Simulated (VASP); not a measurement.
# ZnPt (P4/mmm) in VASP: single point with r2SCAN

Aim: the single point of ZnPt with r2SCAN.

Everything below comes from runs of VASP 6.6.1. Logs are shortened: lines on timing, memory, paths and dates and some standing lists are left out, and cuts for length are marked.

### 1 The cell of the first run

Symmetry: P4/mmm, No. 123, tetragonal system. The conventional cell has a = 2.546 Å, b = 2.546 Å, c = 2.887 Å, α = 90.00°, β = 90.00°, γ = 90.00°. Within 3.0 Å of Zn (site symmetry 4/mmm) lie 8 Pt at 2.31 Å and 6 Zn at 2.55 to 2.89 Å. Within 3.0 Å of Pt (site symmetry 4/mmm) lie 8 Zn at 2.31 Å and 6 Pt at 2.55 to 2.89 Å.

### 2 Single point, r2SCAN

The input, POSCAR:

```
ZnPt
1.0
    2.5458490725      0.0000000000      0.0000000000
    0.0000000000      2.5458490725      0.0000000000
    0.0000000000      0.0000000000      2.8873617135
Zn Pt
1 1
Direct
    0.5000000000      0.5000000000      0.5000000000
    0.0000000000      0.0000000000      0.0000000000
```

The input, INCAR.step1:

```
SYSTEM = ZnPt
PREC     = Accurate       ! precision mode
ENCUT    = 630            ! plane-wave cutoff, eV
ISMEAR   = -1             ! smearing method
SIGMA    = 0.05           ! smearing width, eV
LREAL    = .FALSE.        ! projectors in reciprocal space
LASPH    = .TRUE.         ! aspherical terms in the spheres
NELM     = 120            ! most SCF steps
NBANDS   = 22             ! bands
GGA      = PE             ! functional
ALGO     = Normal         ! electronic algorithm
EDIFF    = 1E-5           ! SCF threshold, eV
LWAVE    = .TRUE.         ! write WAVECAR
LCHARG   = .FALSE.        ! write CHGCAR
GGA_COMPAT= .FALSE.
```

The input, INCAR.step2:

```
SYSTEM = ZnPt
PREC     = Accurate       ! precision mode
ENCUT    = 630            ! plane-wave cutoff, eV
EDIFF    = 1E-6           ! SCF threshold, eV
ISMEAR   = -1             ! smearing method
SIGMA    = 0.05           ! smearing width, eV
LREAL    = .FALSE.        ! projectors in reciprocal space
LASPH    = .TRUE.         ! aspherical terms in the spheres
NELM     = 120            ! most SCF steps
ALGO     = Normal         ! electronic algorithm
ISIF     = 2              ! what is computed and relaxed
LWAVE    = .FALSE.        ! write WAVECAR
LCHARG   = .TRUE.         ! write CHGCAR
METAGGA  = R2SCAN         ! meta-GGA
LMIXTAU  = .TRUE.       
LELF     = .TRUE.         ! ELF
LVHAR    = .TRUE.       
NBANDS   = 22             ! bands
ISTART   = 1            
GGA_COMPAT= .FALSE.
```

The input, KPOINTS:

```
Automatic mesh
0
G
  13 13 10
  0 0 0
```

Potentials or basis: VASP PAW PBE potentials, release 64 (Zn, Pt_sv_GW).

On the command line:

```sh
$ cat potpaw_PBE.64/Zn/POTCAR potpaw_PBE.64/Pt_sv_GW/POTCAR > POTCAR
$ cp INCAR.step1 INCAR
$ mpirun -np 1 vasp_std > vasp.out
$ cp INCAR.step2 INCAR
$ mpirun -np 1 vasp_std > vasp.out
```

OUTCAR:

```text
SYSTEM = ZnPt
   PREC = Accurate
   ENCUT = 630
   EDIFF = 1E-6
   ISMEAR = -1
   LREAL = .FALSE.
   LASPH = .TRUE.
   NELM = 120
   ISIF = 2
   METAGGA = R2SCAN
   ISTART = 1

 ion  position               nearest neighbor table
   1  0.500  0.500  0.500-   2 2.31   2 2.31   2 2.31   2 2.31   2 2.31   2 2.31   2 2.31   2 2.31

   2  0.000  0.000  0.000-   1 2.31   1 2.31   1 2.31   1 2.31   1 2.31   1 2.31   1 2.31   1 2.31

  LATTYP: Found a simple tetragonal cell.
 ALAT       =     2.5458490725
 C/A-ratio  =     1.1341448889

  Lattice vectors:

 A1 = (   2.5458490725,   0.0000000000,   0.0000000000)
 A2 = (   0.0000000000,   2.5458490725,   0.0000000000)
 A3 = (   0.0000000000,   0.0000000000,   2.8873617135)

Analysis of symmetry for initial positions (statically):
=====================================================================
 Subroutine PRICEL returns:
 Original cell was already a primitive cell.

 Routine SETGRP: Setting up the symmetry group for a
 simple tetragonal supercell.

 Subroutine GETGRP returns: Found 16 space group operations
 (whereof 16 operations were pure point group operations)
 out of a pool of 16 trial point group operations.

The static configuration has the point symmetry D_4h.

Analysis of symmetry for dynamics (positions and initial velocities):
=====================================================================
 Subroutine PRICEL returns:
 Original cell was already a primitive cell.

 Routine SETGRP: Setting up the symmetry group for a
 simple tetragonal supercell.

 Subroutine GETGRP returns: Found 16 space group operations
 (whereof 16 operations were pure point group operations)
 out of a pool of 16 trial point group operations.

The dynamic configuration has the point symmetry D_4h.

 Subroutine INISYM returns: Found 16 space group operations
 (whereof 16 operations are pure point group operations),
 and found     1 'primitive' translations

----------------------------------------------------------------------------------------

                                     Primitive cell

  volume of cell :      18.7140

  direct lattice vectors                    reciprocal lattice vectors
     2.545849072  0.000000000  0.000000000     0.392796262  0.000000000  0.000000000
     0.000000000  2.545849072  0.000000000     0.000000000  0.392796262  0.000000000
     0.000000000  0.000000000  2.887361713     0.000000000  0.000000000  0.346336933

  length of vectors
     2.545849072  2.545849072  2.887361713     0.392796262  0.392796262  0.346336933

  position of ions in fractional coordinates (direct lattice)
     0.500000000  0.500000000  0.500000000
     0.000000000  0.000000000  0.000000000

  ion indices of the primitive-cell ions
   primitive index   ion index
                 1           1
                 2           2

----------------------------------------------------------------------------------------

 KPOINTS: Automatic mesh

Automatic generation of k-mesh.
 Grid dimensions read from file:
 generate k-points for:   13   13   10

 Generating k-lattice:

  Cartesian coordinates                     Fractional coordinates (reciprocal lattice)
     0.030215097  0.000000000  0.000000000     0.076923077  0.000000000  0.000000000
     0.000000000  0.030215097  0.000000000     0.000000000  0.076923077  0.000000000
     0.000000000  0.000000000  0.034633693     0.000000000  0.000000000  0.100000000

  Length of vectors
     0.030215097  0.030215097  0.034633693

  Shift w.r.t. Gamma in fractional coordinates (k-lattice)
     0.000000000  0.000000000  0.000000000

 Subroutine IBZKPT returns following result:
 ===========================================

 Found    168 irreducible k-points:

 Following reciprocal coordinates:
            Coordinates               Weight
  0.000000  0.000000  0.000000      1.000000
  0.076923  0.000000  0.000000      4.000000
  0.153846  0.000000  0.000000      4.000000
  0.230769  0.000000  0.000000      4.000000
  0.307692  0.000000  0.000000      4.000000
  0.384615  0.000000  0.000000      4.000000
[... 16 lines left out ...]
  0.307692  0.307692  0.000000      4.000000
  0.384615  0.307692  0.000000      8.000000
 [... further k-points ...]
   k-points           NKPTS =    168   k-points in BZ     NKDIM =    168   number of bands    NBANDS=     22
   number of dos      NEDOS =    301   number of ions     NIONS =      2
   total plane-waves  NPLWV =  13824
   dimension x,y,z NGX =    24 NGY =   24 NGZ =   24
   dimension x,y,z NGXF=    48 NGYF=   48 NGZF=   48
   ions per type =               1   1
   NGX,Y,Z   is equivalent  to a cutoff of  15.67, 15.67, 13.82 a.u.
   NGXF,Y,Z  is equivalent  to a cutoff of  31.34, 31.34, 27.64 a.u.
 SYSTEM =  ZnPt
   PREC   = accura    normal or accurate (medium, high low for compatibility)
   ISTART =      1    job   : 0-new  1-cont  2-samecut
   ICHARG =      0    charge: 1-file 2-atom 10-const
   ISPIN  =      1    spin polarized calculation?
   LNONCOLLINEAR =      F non collinear calculations
   LSORBIT =      F    spin-orbit coupling
   LASPH  =      T    aspherical Exc in radial PAW
   ENCUT  =  630.0 eV  46.30 Ry    6.80 a.u.   5.21  5.21  5.91*2*pi/ulx,y,z
   NELM   =    120;   NELMIN=  2; NELMDL=  0     # of ELM steps
   EDIFF  = 0.1E-05   stopping-criterion for ELM
   LREAL  =      F    real-space projection
   EDIFFG = 0.1E-04   stopping-criterion for IOM
   NSW    =      0    number of steps for IOM
   IBRION =     -1    ionic relax: 0-MD 1-quasi-New 2-CG
   NFREE  =      0    steps in history (QN), initial steepest desc. (CG)
   ISIF   =      2    stress and relaxation
   ISYM   =      2    0-nonsym 1-usesym 2-fastsym
   POTIM  = 0.5000    time-step for ionic-motion
   TEBEG  =    0.0;   TEEND  =   0.0 temperature during run
   PSTRESS=    0.0 pullay stress
   NELECT =      30.0000    total number of electrons
   NUPDOWN=      -1.0000    fix difference up-down
   EMIN   =  10.00;   EMAX   =-10.00  energy-range for DOS
   EFERMI =   0.00;   METHOD = LEGACY
   ISMEAR =    -1;   SIGMA  =   0.05  broadening in eV -4-tet -1-fermi 0-gaus
   EFERMI_NEDOS =   21; number of points for ismear=-14 and -15
   IALGO  =     38    algorithm
   IMIX   =      4    mixing-type and parameters
     AMIX     =   0.40;   BMIX     =  1.00
     AMIX_MAG =   1.60;   BMIX_MAG =  1.00
  volume/ion in A,a.u.               =       9.36        63.14
  Fermi-wavevector in a.u.,A,eV,Ry     =   1.915989  3.620695 49.947192  3.671015
  Thomas-Fermi vector in A             =   2.951552
   LORBIT       =      0    0 simple, 1 ext, 2 COOP (PROOUT), +10 PAW based schemes
   METAGGA = R2SCAN    functional components
   LHFCALC =     F    Hartree Fock is set to
   AEXX    =    0.0000 exact exchange contribution
   IVDW    =     0    specifies the selected vdW correction
   LEPSILON=     F    determine dielectric tensor
   LRPA    =     F    only Hartree local field effects (RPA)
 non-spin polarized calculation
  energy-cutoff  :      630.00
  volume of cell :       18.71
 maximum number of plane-waves:       692
 NGX is ok and might be reduce to    24
   NGX = 11   NGY = 11   NGZ = 11

 number of electron      29.9999992 magnetization

 Free energy of the ion-electron system (eV)
  ---------------------------------------------------
  ext. energy  EPLUGINS =         0.00000000
  ---------------------------------------------------
  free energy    TOTEN  =       -56.90895404 eV

  energy without entropy =      -56.90615169  energy(sigma->0) =      -56.90755287

 E-fermi :  14.3581     XC(G=0): -17.5927

 val. band max:       14.3222402874   @ k =   0.4615   0.0769   0.4000
 cond. band min:      14.3603216252   @ k =   0.1538   0.1538   0.4000
 fundamental gap:      0.0380813378
 Fermi energy:        14.3580694185

 k-point     1 :       0.0000    0.0000    0.0000
  band No.  band energies     occupation
      1     -88.0423      2.00000
      2     -41.7616      2.00000
      3     -41.5412      2.00000
      4     -41.5412      2.00000
      5      -1.7740      2.00000
      6       1.8377      2.00000
[... 14 lines left out ...]
     21      33.1739      0.00000
     22      35.2841      0.00000

 k-point     2 :       0.0769    0.0000    0.0000
  band No.  band energies     occupation
      1     -88.0394      2.00000
      2     -41.7578      2.00000
      3     -41.5845      2.00000
      4     -41.5377      2.00000
      5      -1.5805      2.00000
      6       1.9350      2.00000
[... 14 lines left out ...]
     21      33.4384      0.00000
     22      35.7756      0.00000

 k-point     3 :       0.1538    0.0000    0.0000
  band No.  band energies     occupation
      1     -88.0323      2.00000
      2     -41.7472      2.00000
      3     -41.7036      2.00000
      4     -41.5281      2.00000
      5      -1.0254      2.00000
      6       2.1918      2.00000
[... 14 lines left out ...]
     21      34.1484      0.00000
     22      37.6067      0.00000

 k-point     4 :       0.2308    0.0000    0.0000
  band No.  band energies     occupation
      1     -88.0222      2.00000
      2     -41.8692      2.00000
      3     -41.7323      2.00000
      4     -41.5143      2.00000
      5      -0.1790      2.00000
      6       2.5655      2.00000
[... 14 lines left out ...]
     21      34.9418      0.00000
     22      38.7460      0.00000

 k-point     5 :       0.3077    0.0000    0.0000
  band No.  band energies     occupation
      1     -88.0115      2.00000
      2     -42.0421      2.00000
      3     -41.7165      2.00000
      4     -41.4998      2.00000
      5       0.8526      2.00000
      6       3.0243      2.00000
[... 417 lines left out ...]
 k-point    22 :       0.4615    0.2308    0.0000
  band No.  band energies     occupation
      1     -87.9783      2.00000
      2     -42.2193      2.00000
      3     -41.7922      2.00000
      4     -41.6627      2.00000
      5       2.5681      2.00000
      6       2.8029      2.00000
[... 14 lines left out ...]
     21      31.8620      0.00000
     22      35.1789      0.00000

 k-point    23 :       0.3077    0.3077    0.0000
  band No.  band energies     occupation
      1     -87.9816      2.00000
      2     -41.9924      2.00000
      3     -41.9744      2.00000
      4     -41.6673      2.00000
      5       1.9622      2.00000
      6       2.7826      2.00000
[... 14 lines left out ...]
     21      32.9674      0.00000
     22      34.2751      0.00000

 k-point    24 :       0.3846    0.3077    0.0000
  band No.  band energies     occupation
      1     -87.9730      2.00000
      2     -42.1200      2.00000
      3     -41.9660      2.00000
      4     -41.6530      2.00000
      5       2.0514      2.00000
      6       2.5673      2.00000
[... 14 lines left out ...]
     21      32.7996      0.00000
     22      33.9318      0.00000

 [... further k-points ...]

------------------------ aborting loop because EDIFF is reached ----------------------------------------

  FORCE on cell =-STRESS in cart. coord.  units (eV):
  Direction    XX          YY          ZZ          XY          YZ          ZX
  --------------------------------------------------------------------------------------
  -------------------------------------------------------------------------------------
  Total       27.2042818     27.2042818     27.3113951      0.0000000     -0.0000000      0.0000000
  in kB     2329.0635937   2329.0635937   2338.2339747      0.0000000     -0.0000000      0.0000000
  external PRESSURE =    2332.1203874 kB  Pullay stress =       0.0000000 kB

 VOLUME and BASIS-vectors are now :
 -----------------------------------------------------------------------------
  energy-cutoff  :      630.00
  volume of cell :       18.71
      direct lattice vectors                 reciprocal lattice vectors
     2.545849072  0.000000000  0.000000000     0.392796262  0.000000000  0.000000000
     0.000000000  2.545849072  0.000000000     0.000000000  0.392796262  0.000000000
     0.000000000  0.000000000  2.887361713     0.000000000  0.000000000  0.346336933

 POSITION                                       TOTAL-FORCE (eV/Angst)
 -----------------------------------------------------------------------------------
      1.27292      1.27292      1.44368         0.000000      0.000000      0.000000
      0.00000      0.00000      0.00000         0.000000      0.000000      0.000000
 -----------------------------------------------------------------------------------
    total drift:                                0.000000      0.000000     -0.000000

  FREE ENERGIE OF THE ION-ELECTRON SYSTEM (eV)
  ---------------------------------------------------
  free  energy   TOTEN  =       -56.9089540434 eV

  energy  without entropy=      -56.9061516940  energy(sigma->0) =      -56.90755287
```

Run time: 4.9 min. Hardware: 1 thread of AMD EPYC 7R13 (Zen 3), shared host; peak memory 0.2 GiB.

What came out:

- Free energy: -56.9090 eV
- Pressure: 233.2 GPa
- Band gap on the k mesh: zero (bands 15 and 16 overlap by 6.68 eV)

Levels at points of the mesh, in eV from the Fermi level:
| k point | band 13 | band 14 | band 15 | band 16 | band 17 | band 18 |
| --- | --- | --- | --- | --- | --- | --- |
| (0.00, 0.00, 0.00) | -2.55 | -2.55 | -2.05 | 3.86 | 8.98 | 8.98 |
| (0.00, 0.00, 0.50) | -5.29 | -5.29 | -2.43 | -2.20 | 12.69 | 15.86 |

Caveat: the cell stands under pressure; the PAW data sets were made with another functional, which shifts forces and pressure a little; spin-orbit coupling is left out, which moves the levels of the heavy elements.

The gap in the log of VASP goes by the Fermi energy; the results here count the filled bands.